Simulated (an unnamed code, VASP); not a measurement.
# KMgH3: VASP beside the unnamed code

```xyz
5
Lattice="4.0280 0.0000 0.0000 0.0000 4.0280 0.0000 0.0000 0.0000 3.9752" Properties=species:S:1:pos:R:3 pbc="T T T"
K     0.0000    0.0000    0.0000
Mg    2.0140    2.0140    1.9876
H     0.0000    2.0140    1.9876
H     1.8772    0.0000    1.9876
H     2.1508    2.0140    0.0000
```

Change from the starting cell: mode 10 frozen in at -0.135 Å, equal normal strain along x and y +0.0133.

Alike in both runs: task single point; functional PBEsol; k mesh 8 × 8 × 8; occupations gaussian, width 0.05 eV; no spin polarisation.

|  | VASP | unnamed code |
| --- | --- | --- |
| version | VASP 6.6.1 | unnamed code |
| potentials or method | VASP PAW PBE potentials, release 64 (K_sv, Mg, H) | scalar-relativistic, plane waves, PAW |
| plane-wave cutoff (eV) | 520 | 520 |
| valence electrons in the cell | 14 | 22 |

|  | VASP | unnamed code | unnamed code less VASP |
| --- | --- | --- | --- |
| gap on the k mesh at the Fermi level (eV) | 2.24 | 2.24 | -0.002 |
| least direct gap on the mesh (eV) | 4.41 | 4.40 | -0.005 |
| pressure (GPa) | -0.9 | -0.9 | +0.05 |
| largest component of the traceless stress (GPa) | 0.40 | 0.40 | -0.001 |
| rms of the force components (eV/Å) | 0.073 | 0.072 | -0.0007 |

Atom by atom the forces differ by 0.001 eV/Å (rms over components). The two sets of potentials don't hold the same shells in valence.

Caveats: the PAW data sets were made with another functional, which shifts forces and pressure a little (VASP). A k mesh can miss the band edges.

Cost of the runs:

|  | VASP | unnamed code |
| --- | --- | --- |
| wall time | not given | 10 s |
| run on | 1 core | 1 thread |
| processor | Intel Xeon Platinum 8259CL (Skylake/Cascade Lake) | Intel Xeon 6975P-C (Granite Rapids) |
| launch command | `mpirun -np 1 vasp_std > vasp.out` | `dft run input.yaml --threads 1 --pin off --max-ram 2048MiB --backend cpu --events-out ev --progress --plain --runs-dir out` |

Each time is that of a single run on a host shared with other jobs, which can slow it. A run may also have computed things that aren't shown. The unnamed code was a development build. These times show the scale of the cost.
